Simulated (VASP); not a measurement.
# Ge in VASP: further runs, part 2 of 2

VASP 6.6.1. Earlier steps stand in the parts before.

**4. Single point, LDA**

INCAR

```
PREC     = Accurate       # precision mode
ENCUT    = 410            # plane-wave cutoff, eV
EDIFF    = 1E-6           # SCF threshold, eV
ISMEAR   = -1             # smearing method
SIGMA    = 0.05           # smearing width, eV
LREAL    = F              # projectors in reciprocal space
LASPH    = T              # aspherical terms in the spheres
NELM     = 120            # most SCF steps
ALGO     = Normal         # electronic algorithm
ISIF     = 2              # what is computed and relaxed
LWAVE    = F              # write WAVECAR
LCHARG   = T              # write CHGCAR
LELF     = T              # ELF
LVHAR    = T            
NBANDS   = 66             # bands
GGA_COMPAT= F
```

KPOINTS

```
Automatic mesh
0
Gamma
  2 2 2
```

POSCAR

```
Ge
1.0
    2.9761060000     -5.1893790000      0.0000000000
    2.9761060000      5.1893790000      0.0000000000
    0.0000000000      0.0000000000      4.7275960000
Ge
8
Direct
    0.3314231437      0.1670691815      0.7537088618
    0.1650859087      0.3273132195      0.2432337704
    0.3267501072      0.6757336753      0.7443726156
    0.1630768588      0.8261288348      0.2702593453
    0.8029559423      0.1374551184      0.7330095465
    0.6778103741      0.3276615412      0.2500738219
    0.8273708913      0.6705018324      0.7484702585
    0.6560595902      0.8248927011      0.2426192932
```

Potentials or basis: VASP PAW LDA potentials, release 64 (Ge_d).

Launch:

```sh
> cat potpaw_LDA.64/Ge_d/POTCAR > POTCAR
> mpirun -np 1 vasp_std > vasp.out
```

OUTCAR:

```text
PREC = Accurate
   ENCUT = 410
   EDIFF = 1E-6
   ISMEAR = -1
   LREAL = F
   LASPH = T
   NELM = 120
   ISIF = 2

 ion  position               nearest neighbor table
   1  0.331  0.167  0.754-   2 2.87   4 2.89   5 2.92
   2  0.165  0.327  0.243-   1 2.87   6 2.92
   3  0.327  0.676  0.744-   4 2.77   5 2.79   8 2.91   8 2.92
   4  0.163  0.826  0.270-   3 2.77   7 2.85   1 2.89
   5  0.803  0.137  0.733-   3 2.79   6 2.82   8 2.83   7 2.87   8 2.90   1 2.92
   6  0.678  0.328  0.250-   5 2.82   2 2.92
   7  0.827  0.671  0.748-   4 2.85   5 2.87   8 2.88
   8  0.656  0.825  0.243-   5 2.83   7 2.88   5 2.90   3 2.91   3 2.92

  LATTYP: Found a base centered orthorhombic cell.
 ALAT       =     5.9522120000
 B/A-ratio  =     1.7436808366
 C/A-ratio  =     0.7942586722

  Lattice vectors:

 A1 = (   2.9761060000,  -5.1893790000,   0.0000000000)
 A2 = (   2.9761060000,   5.1893790000,   0.0000000000)
 A3 = (   0.0000000000,   0.0000000000,   4.7275960000)

Analysis of symmetry for initial positions (statically):
=====================================================================
 Subroutine PRICEL returns:
 Original cell was already a primitive cell.

 Routine SETGRP: Setting up the symmetry group for a
 base centered orthorhombic supercell.

 Subroutine GETGRP returns: Found  1 space group operations
 (whereof  1 operations were pure point group operations)
 out of a pool of  8 trial point group operations.

The static configuration has the point symmetry C_1 .

Analysis of symmetry for dynamics (positions and initial velocities):
=====================================================================
 Subroutine PRICEL returns:
 Original cell was already a primitive cell.

 Routine SETGRP: Setting up the symmetry group for a
 base centered orthorhombic supercell.

 Subroutine GETGRP returns: Found  1 space group operations
[... 120 lines left out ...]
  Fermi-wavevector in a.u.,A,eV,Ry     =   1.498544  2.831837 30.553701  2.245634
  Thomas-Fermi vector in A             =   2.610289
   LORBIT       =      0    0 simple, 1 ext, 2 COOP (PROOUT), +10 PAW based schemes
   GGA     = CA    functional components
   LHFCALC =     F    Hartree Fock is set to
   AEXX    =    0.0000 exact exchange contribution
   IVDW    =     0    specifies the selected vdW correction
   LEPSILON=     F    determine dielectric tensor
   LRPA    =     F    only Hartree local field effects (RPA)
 non-spin polarized calculation
  energy-cutoff  :      410.00
  volume of cell :      146.03
 maximum number of plane-waves:      2764
 NGX is ok and might be reduce to    40
   NGX = 19   NGY = 19   NGZ = 15

 number of electron     112.0000042 magnetization

 Free energy of the ion-electron system (eV)
  ---------------------------------------------------
  ext. energy  EPLUGINS =         0.00000000
  ---------------------------------------------------
  free energy    TOTEN  =       -39.55615540 eV

  energy without entropy =      -39.49592795  energy(sigma->0) =      -39.52604168

 E-fermi :   6.3836     XC(G=0): -11.7475

 val. band max:        6.3498441853   @ k =   0.5000   0.0000   0.5000
 cond. band min:       6.3887088453   @ k =   0.0000   0.5000   0.5000
 fundamental gap:      0.0388646600
 Fermi energy:         6.3835843186

 k-point     1 :       0.0000    0.0000    0.0000
  band No.  band energies     occupation
      1     -18.0916      2.00000
      2     -18.0880      2.00000
      3     -18.0784      2.00000
      4     -18.0727      2.00000
      5     -18.0659      2.00000
      6     -18.0397      2.00000
[... 541 lines left out ...]
     65      12.0262      0.00000
     66      12.0820      0.00000

------------------------ aborting loop because EDIFF is reached ----------------------------------------

  FORCE on cell =-STRESS in cart. coord.  units (eV):
  Direction    XX          YY          ZZ          XY          YZ          ZX
  --------------------------------------------------------------------------------------
  -------------------------------------------------------------------------------------
  Total       -3.9486272     -1.9076842     -7.3108232      0.1913560     -0.4015550     -0.4107667
  in kB      -43.3234041    -20.9306600    -80.2126248      2.0995124     -4.4057667     -4.5068353
  external PRESSURE =     -48.1555630 kB  Pullay stress =       0.0000000 kB

 VOLUME and BASIS-vectors are now :
 -----------------------------------------------------------------------------
  energy-cutoff  :      410.00
  volume of cell :      146.03
      direct lattice vectors                 reciprocal lattice vectors
     2.976106000 -5.189379000  0.000000000     0.168004769 -0.096350642  0.000000000
     2.976106000  5.189379000  0.000000000     0.168004769  0.096350642  0.000000000
     0.000000000  0.000000000  4.727596000     0.000000000  0.000000000  0.211523997

 POSITION                                       TOTAL-FORCE (eV/Angst)
 -----------------------------------------------------------------------------------
      1.48357     -0.85290      3.56323         0.196799      0.112764     -0.141900
      1.46543      0.84186      1.14991         0.159474      0.068579      0.153358
      2.98350      1.81101      3.51909         0.295243      0.111145     -0.094968
      2.94398      3.44083      1.27768        -0.609991      0.085281     -0.020442
      2.79876     -3.45354      3.46537        -0.476480     -0.089255     -0.056726
      2.99239     -1.81706      1.18225         0.602925     -0.159428      0.097148
      4.45783     -0.81405      3.53847         0.033289     -0.035711     -0.133987
      4.40747      0.87614      1.14701        -0.201260     -0.093374      0.197517
 -----------------------------------------------------------------------------------
    total drift:                               -0.005543      0.003663      0.001273

  FREE ENERGIE OF THE ION-ELECTRON SYSTEM (eV)
  ---------------------------------------------------
  free  energy   TOTEN  =       -39.5561553981 eV

  energy  without entropy=      -39.4959279527  energy(sigma->0) =      -39.52604168
```

OSZICAR:

```text
N       E                     dE             d eps       ncg     rms          rms(c)
DAV:   1     0.121192363964E+04    0.12119E+04   -0.44101E+04  1232   0.432E+03
DAV:   2     0.196912289538E+03   -0.10150E+04   -0.98529E+03  1056   0.987E+02
DAV:   3    -0.200076527575E+02   -0.21692E+03   -0.21072E+03  1090   0.247E+02
DAV:   4    -0.391289987025E+02   -0.19121E+02   -0.18419E+02  1244   0.771E+01
DAV:   5    -0.397429064066E+02   -0.61391E+00   -0.61004E+00  1150   0.158E+01    0.374E+00
DAV:   6    -0.396049278563E+02    0.13798E+00   -0.29031E-01  1424   0.731E+00    0.193E+00
DAV:   7    -0.395585336990E+02    0.46394E-01   -0.21960E-01  1222   0.563E+00    0.316E-01
DAV:   8    -0.395566918587E+02    0.18418E-02   -0.39053E-02  1168   0.584E+00    0.174E-01
DAV:   9    -0.395559019834E+02    0.78988E-03   -0.87249E-03  1534   0.149E+00    0.769E-02
DAV:  10    -0.395561695103E+02   -0.26753E-03   -0.36605E-03  1120   0.658E-01    0.365E-02
DAV:  11    -0.395561472136E+02    0.22297E-04   -0.31997E-04  1302   0.700E-01    0.213E-02
DAV:  12    -0.395561552626E+02   -0.80490E-05   -0.85179E-05  1632   0.202E-01    0.936E-03
DAV:  13    -0.395561561087E+02   -0.84611E-06   -0.48439E-05  1150   0.116E-01    0.438E-03
DAV:  14    -0.395561553981E+02    0.71065E-06   -0.60711E-06   936   0.547E-02
   1 F= -.39556155E+02 E0= -.39526042E+02  d E =-.602274E-01
```

It took 32 s on 1 thread of Intel Xeon 6975P-C (Granite Rapids), shared host; peak memory 0.18 GiB.

What came out:

```
Free energy            : -39.5562 eV
Pressure               : -4.8 GPa
Largest force          : 0.631 eV/Å
Band gap on the k mesh : zero (bands 56 and 57 overlap by 2.89 eV)
```

Forces in eV/Å, atoms in the order of the input:
```
Ge   0.197  0.113 -0.142
Ge   0.159  0.069  0.153
Ge   0.295  0.111 -0.095
Ge  -0.610  0.085 -0.020
Ge  -0.476 -0.089 -0.057
Ge   0.603 -0.159  0.097
Ge   0.033 -0.036 -0.134
Ge  -0.201 -0.093  0.198
```

Stress tensor (GPa, compression positive):
```
-4.33  0.21 -0.45
 0.21 -2.09 -0.44
-0.45 -0.44 -8.02
```

Caveat: the k points lie up to 0.66 Å⁻¹ apart, too coarse for converged energies and pressures of a metal.

**5. Molecular dynamics, LDA**

INCAR

```
PREC = Normal
ENCUT = 350
EDIFF = 1E-5
ISMEAR = -1
SIGMA = 0.05
LREAL = F
LASPH = T
NELM = 120
ALGO = Normal
ISIF = 2
LWAVE = F
LCHARG = F
GGA = CA
IBRION = 0
NSW = 12
POTIM = 3.0
TEBEG = 300.0
TEEND = 300.0
ISYM = 0
NELMIN = 4
RANDOM_SEED = 97 0 0
MDALGO = 3
LANGEVIN_GAMMA = 10
GGA_COMPAT = F
MAXMIX = 40
```

KPOINTS

```
regular mesh
0
Gamma
  2 2 2
```

POSCAR

```
Ge
1.0
    2.9761060000     -5.1893790000      0.0000000000
    2.9761060000      5.1893790000      0.0000000000
    0.0000000000      0.0000000000      4.7275960000
Ge
8
Direct
    0.3332765000      0.1667235000      0.7500000000
    0.1667235000      0.3332765000      0.2500000000
    0.3332765000      0.6667235000      0.7500000000
    0.1667235000      0.8332765000      0.2500000000
    0.8332765000      0.1667235000      0.7500000000
    0.6667235000      0.3332765000      0.2500000000
    0.8332765000      0.6667235000      0.7500000000
    0.6667235000      0.8332765000      0.2500000000
```

Launch:

```sh
> cat potpaw_LDA.64/Ge_d/POTCAR > POTCAR
> mpirun -np 1 vasp_std > vasp.out
```

Run time: 97 s. Hardware: 1 thread of Intel Xeon 6975P-C (Granite Rapids), shared host; peak memory 0.19 GiB.

Step by step:
```
step  potential energy change (eV)  largest force (eV/Å)  pressure (GPa)  volume (Å³)  temperature (K)
   1                        0.0000                0.0109           -5.00       146.03              301
   2                       -0.0014                0.1019           -5.38       146.03              295
   3                       -0.0059                0.1975           -5.07       146.03              264
   4                       -0.0139                0.2754           -5.04       146.03              259
   5                       -0.0252                0.3378           -4.79       146.03              268
   6                       -0.0383                0.3721           -5.14       146.03              291
   7                       -0.0547                0.4095           -4.65       146.03              303
   8                       -0.0713                0.4383           -4.62       146.03              310
   9                       -0.0893                0.4660           -4.74       146.03              305
  10                       -0.1055                0.4755           -3.74       146.03              304
  11                       -0.1196                0.4754           -4.79       146.03              346
  12                       -0.1305                0.4626           -4.03       146.03              392
```

Caveat: the k points lie up to 0.66 Å⁻¹ apart; the cutoff is under 1.25 times the usual one of these potentials, so pressure, stress and relaxed cells hold a basis-set (Pulay) error.

**6. The runs side by side**

| task | cell | cutoff (eV) | gap on the mesh (eV) | pressure (GPa) | largest force (eV/Å) |
| --- | --- | --- | --- | --- | --- |
| single point | as given, atomic positions A | 410 | none | -5.5 | 0.36 |
| single point | as given, atomic positions B | 410 | none | -5.1 | 0.55 |
| single point | as given, atomic positions C | 410 | none | -4.8 | 0.63 |
| molecular dynamics | as given, atomic positions D | 350 | - | - | - |

Alike in all rows: level LDA; potentials or basis VASP PAW LDA potentials, release 64 (Ge_d); no spin polarisation; k mesh 2 × 2 × 2; smearing fermi-dirac 0.05 eV.

Caveats: all runs use coarse meshes; the cutoff is under 1.25 times the usual one of these potentials, so pressure, stress and relaxed cells hold a basis-set (Pulay) error (at least some runs).

Total energies depend on the potentials used, so only differences within one code and one set of settings carry meaning.
